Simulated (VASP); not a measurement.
# KTaO3 (Pm-3m) in VASP: notebook

One crystal, KTaO3, is run at these levels: PBEsol, r2SCAN; tasks: single point.

All numbers are computed with VASP 6.6.1; they aren't measurements. Logs are shortened: lines on timing, memory, paths and dates and some standing lists are left out, and cuts for length are marked.

## Step 1: Starting point

The structure is cubic, space group Pm-3m (No. 221). Conventional cell: a = 3.984 Å, b = 3.984 Å, c = 3.984 Å, α = 90.00°, β = 90.00°, γ = 90.00°. K (site symmetry m-3m) is surrounded by 12 O at 2.82 Å. Ta (site symmetry m-3m) has 6 O at 1.99 Å as nearest neighbours. O (site symmetry 4/mmm) is surrounded by 2 Ta at 1.99 Å.

## Step 2: Single point, PBEsol (strain hydro of +0.005)

INCAR

```
SYSTEM = KTaO3
PREC = Accurate ; ENCUT = 520
EDIFF = 1E-6 ; ISMEAR = 0
SIGMA = 0.01 ; LREAL = .False.
LASPH = .True. ; NELM = 100
ALGO = Normal ; ISIF = 2
LWAVE = .False. ; LCHARG = .False.
GGA = PS ; NBANDS = 27
```

KPOINTS

```
regular mesh
0
Gamma
  6 6 6
  0 0 0
```

POSCAR

```
KTaO3
1.0
    4.0041053050      0.0000000000      0.0000000000
    0.0000000000      4.0041053050      0.0000000000
    0.0000000000      0.0000000000      4.0041053050
K Ta O
1 1 3
Direct
    0.5000000000      0.5000000000      0.5000000000
    0.0000000000      0.0000000000      0.0000000000
    0.5000000000      0.0000000000      0.0000000000
    0.0000000000      0.5000000000      0.0000000000
    0.0000000000      0.0000000000      0.5000000000
```

Potentials or basis: VASP PAW PBE potentials, release 64 (K_sv, Ta_pv, O).

Started as:

```sh
$ cat potpaw_PBE.64/K_sv/POTCAR potpaw_PBE.64/Ta_pv/POTCAR potpaw_PBE.64/O/POTCAR > POTCAR
$ mpirun -np 1 vasp_std > vasp.out
```

OUTCAR:

```text
SYSTEM = KTaO3
   PREC = Accurate
   ENCUT = 520
   EDIFF = 1E-6
   ISMEAR = 0
   LREAL = .False.
   LASPH = .True.
   NELM = 100
   ISIF = 2
   GGA = PS

 ion  position               nearest neighbor table
   1  0.500  0.500  0.500-   3 2.83   4 2.83   5 2.83   3 2.83   4 2.83   3 2.83   5 2.83   3 2.83
                             4 2.83   5 2.83   4 2.83   5 2.83   2 3.47   2 3.47   2 3.47   2 3.47
   2  0.000  0.000  0.000-   3 2.00   4 2.00   5 2.00   5 2.00   4 2.00   3 2.00   1 3.47   1 3.47
                             1 3.47   1 3.47   1 3.47   1 3.47   1 3.47   1 3.47
   3  0.500  0.000  0.000-   2 2.00   2 2.00   1 2.83   1 2.83   1 2.83   1 2.83
   4  0.000  0.500  0.000-   2 2.00   2 2.00   1 2.83   1 2.83   1 2.83   1 2.83
   5  0.000  0.000  0.500-   2 2.00   2 2.00   1 2.83   1 2.83   1 2.83   1 2.83

  LATTYP: Found a simple cubic cell.
 ALAT       =     4.0041053050

  Lattice vectors:

 A1 = (   4.0041053050,   0.0000000000,   0.0000000000)
 A2 = (   0.0000000000,   4.0041053050,   0.0000000000)
 A3 = (   0.0000000000,   0.0000000000,   4.0041053050)

Analysis of symmetry for initial positions (statically):
=====================================================================
 Subroutine PRICEL returns:
 Original cell was already a primitive cell.

 Routine SETGRP: Setting up the symmetry group for a
 simple cubic supercell.

 Subroutine GETGRP returns: Found 48 space group operations
 (whereof 48 operations were pure point group operations)
 out of a pool of 48 trial point group operations.

The static configuration has the point symmetry O_h .

Analysis of symmetry for dynamics (positions and initial velocities):
=====================================================================
 Subroutine PRICEL returns:
 Original cell was already a primitive cell.

 Routine SETGRP: Setting up the symmetry group for a
 simple cubic supercell.

 Subroutine GETGRP returns: Found 48 space group operations
 (whereof 48 operations were pure point group operations)
 out of a pool of 48 trial point group operations.

The dynamic configuration has the point symmetry O_h .

 Subroutine INISYM returns: Found 48 space group operations
 (whereof 48 operations are pure point group operations),
 and found     1 'primitive' translations

[... 93 lines left out ...]
   ENCUT  =  520.0 eV  38.22 Ry    6.18 a.u.   7.44  7.44  7.44*2*pi/ulx,y,z
   NELM   =    100;   NELMIN=  2; NELMDL= -5     # of ELM steps
   EDIFF  = 0.1E-05   stopping-criterion for ELM
   LREAL  =      F    real-space projection
   EDIFFG = 0.1E-04   stopping-criterion for IOM
   NSW    =      0    number of steps for IOM
   IBRION =     -1    ionic relax: 0-MD 1-quasi-New 2-CG
   NFREE  =      0    steps in history (QN), initial steepest desc. (CG)
   ISIF   =      2    stress and relaxation
   ISYM   =      2    0-nonsym 1-usesym 2-fastsym
   POTIM  = 0.5000    time-step for ionic-motion
   TEBEG  =    0.0;   TEEND  =   0.0 temperature during run
   PSTRESS=    0.0 pullay stress
   NELECT =      38.0000    total number of electrons
   NUPDOWN=      -1.0000    fix difference up-down
   EMIN   =  10.00;   EMAX   =-10.00  energy-range for DOS
   EFERMI =   0.00;   METHOD = LEGACY
   ISMEAR =     0;   SIGMA  =   0.01  broadening in eV -4-tet -1-fermi 0-gaus
   EFERMI_NEDOS =   21; number of points for ismear=-14 and -15
   IALGO  =     38    algorithm
   IMIX   =      4    mixing-type and parameters
     AMIX     =   0.40;   BMIX     =  1.00
     AMIX_MAG =   1.60;   BMIX_MAG =  1.00
  volume/ion in A,a.u.               =      12.84        86.64
  Fermi-wavevector in a.u.,A,eV,Ry     =   1.374561  2.597543 25.707075  1.889417
  Thomas-Fermi vector in A             =   2.499976
   LORBIT       =      0    0 simple, 1 ext, 2 COOP (PROOUT), +10 PAW based schemes
   GGA     = PS    functional components
   LHFCALC =     F    Hartree Fock is set to
   AEXX    =    0.0000 exact exchange contribution
   IVDW    =     0    specifies the selected vdW correction
   LEPSILON=     F    determine dielectric tensor
   LRPA    =     F    only Hartree local field effects (RPA)
 non-spin polarized calculation
 Gauss-broadening in eV      SIGMA  =   0.01
  energy-cutoff  :      520.00
  volume of cell :       64.20
 maximum number of plane-waves:      1755
 NGX is ok and might be reduce to    30
   NGX = 15   NGY = 15   NGZ = 15

 number of electron      37.9999977 magnetization

 Free energy of the ion-electron system (eV)
  ---------------------------------------------------
  ext. energy  EPLUGINS =         0.00000000
  ---------------------------------------------------
  free energy    TOTEN  =       -42.91669987 eV

  energy without entropy =      -42.91669987  energy(sigma->0) =      -42.91669987

 E-fermi :   1.6515     XC(G=0): -11.0768

 val. band max:        1.5825336374   @ k =   0.5000   0.5000   0.5000
 cond. band min:       3.6418401614   @ k =   0.0000   0.0000   0.0000
 fundamental gap:      2.0593065240
 Fermi energy:         1.6515384341

 k-point     1 :       0.0000    0.0000    0.0000
  band No.  band energies     occupation
      1     -32.5356      2.00000
      2     -32.5356      2.00000
      3     -32.5356      2.00000
      4     -25.5454      2.00000
      5     -15.8591      2.00000
      6     -15.1359      2.00000
[... 589 lines left out ...]
     26      12.1683      0.00000
     27      13.7404      0.00000

------------------------ aborting loop because EDIFF is reached ----------------------------------------

  FORCE on cell =-STRESS in cart. coord.  units (eV):
  Direction    XX          YY          ZZ          XY          YZ          ZX
  --------------------------------------------------------------------------------------
  -------------------------------------------------------------------------------------
  Total       -0.8363215     -0.8363215     -0.8363215     -0.0000000      0.0000000     -0.0000000
  in kB      -20.8721600    -20.8721600    -20.8721600     -0.0000000      0.0000000     -0.0000000
  external PRESSURE =     -20.8721600 kB  Pullay stress =       0.0000000 kB

 VOLUME and BASIS-vectors are now :
 -----------------------------------------------------------------------------
  energy-cutoff  :      520.00
  volume of cell :       64.20
      direct lattice vectors                 reciprocal lattice vectors
     4.004105305  0.000000000  0.000000000     0.249743682  0.000000000  0.000000000
     0.000000000  4.004105305  0.000000000     0.000000000  0.249743682  0.000000000
     0.000000000  0.000000000  4.004105305     0.000000000  0.000000000  0.249743682

 POSITION                                       TOTAL-FORCE (eV/Angst)
 -----------------------------------------------------------------------------------
      2.00205      2.00205      2.00205         0.000000      0.000000      0.000000
      0.00000      0.00000      0.00000         0.000000      0.000000      0.000000
      2.00205      0.00000      0.00000         0.000000      0.000000      0.000000
      0.00000      2.00205      0.00000         0.000000      0.000000      0.000000
      0.00000      0.00000      2.00205         0.000000      0.000000      0.000000
 -----------------------------------------------------------------------------------
    total drift:                                0.000000     -0.000000      0.000000

  FREE ENERGIE OF THE ION-ELECTRON SYSTEM (eV)
  ---------------------------------------------------
  free  energy   TOTEN  =       -42.9166998726 eV

  energy  without entropy=      -42.9166998726  energy(sigma->0) =      -42.91669987
```

It took 20 s on 1 thread of AMD EPYC 9R45 (Zen 5), shared host; peak memory 0.15 GiB.

Results:

```
Free energy            : -42.9167 eV
Pressure               : -2.1 GPa
Band gap on the k mesh : 2.06 eV, indirect (least direct gap 2.69 eV)
```

Caveat: the PAW data sets were made with another functional, which shifts forces and pressure a little; spin-orbit coupling is left out, which moves the levels of the heavy elements. A k mesh can miss the band edges.

## Step 3: Single point, r2SCAN

POSCAR: that of step 2 with these lines changed.

```diff
@@ -2,5 +2,5 @@
 1.0
-    4.0041053050      0.0000000000      0.0000000000
-    0.0000000000      4.0041053050      0.0000000000
-    0.0000000000      0.0000000000      4.0041053050
+    3.9841843831      0.0000000000      0.0000000000
+    0.0000000000      3.9841843831      0.0000000000
+    0.0000000000      0.0000000000      3.9841843831
 K Ta O
```

INCAR.step1

```
SYSTEM = KTaO3
PREC = Accurate
ENCUT = 520
ISMEAR = 0
SIGMA = 0.01
LREAL = .FALSE.
LASPH = .TRUE.
NELM = 80
NBANDS = 27
GGA = PE
ALGO = Normal
EDIFF = 1E-4
LWAVE = .TRUE.
LCHARG = .FALSE.
```

INCAR.step2

```
SYSTEM = KTaO3
PREC = Accurate
ENCUT = 520
EDIFF = 1E-6
ISMEAR = 0
SIGMA = 0.01
LREAL = .FALSE.
LASPH = .TRUE.
NELM = 80
ALGO = Normal
ISIF = 2
LWAVE = .FALSE.
LCHARG = .TRUE.
METAGGA = R2SCAN
LMIXTAU = .TRUE.
LELF = .TRUE.
LVHAR = .TRUE.
NBANDS = 27
ISTART = 1
```

KPOINTS

```
Automatic mesh
0
G
  6 6 6
  0 0 0
```

Potentials or basis: VASP PAW PBE potentials, release 64 (K_sv, Ta_pv, O).

Started as:

```sh
$ cat potpaw_PBE.64/K_sv/POTCAR potpaw_PBE.64/Ta_pv/POTCAR potpaw_PBE.64/O/POTCAR > POTCAR
$ cp INCAR.step1 INCAR
$ mpirun -np 1 vasp_std > vasp.out
$ cp INCAR.step2 INCAR
$ mpirun -np 1 vasp_std > vasp.out
```

It took 82 s on 1 thread of AMD EPYC 9R45 (Zen 5), shared host; peak memory 0.16 GiB.

The run converged. Its results:

```yaml
Free_energy: -87.1596 eV
Pressure: 1.9 GPa
Band_gap_on_the_k_mesh: 2.61 eV, indirect (least direct gap 3.26 eV)
```

Levels at points of the mesh, in eV from the valence-band top:
```tsv
k point	band 16	band 17	band 18	band 19	band 20	band 21	band 22	band 23
(0.00, 0.00, 0.00)	-1.10	-0.65	-0.65	-0.65	2.61	2.61	2.61	7.11
(0.50, 0.00, 0.00)	-2.16	-1.55	-0.89	-0.89	2.76	5.46	5.46	7.14
(0.50, 0.50, 0.00)	-1.73	-1.47	-1.47	-0.04	5.50	5.50	6.81	8.15
(0.50, 0.50, 0.50)	-3.97	0.00	0.00	0.00	6.95	6.95	6.95	9.68
```

Caveat: the PAW data sets were made with another functional, which shifts forces and pressure a little; spin-orbit coupling is left out, which moves the levels of the heavy elements. r2SCAN opens gaps a little over a GGA but as a rule still falls short of measured ones.

[end of part 1 of 2]
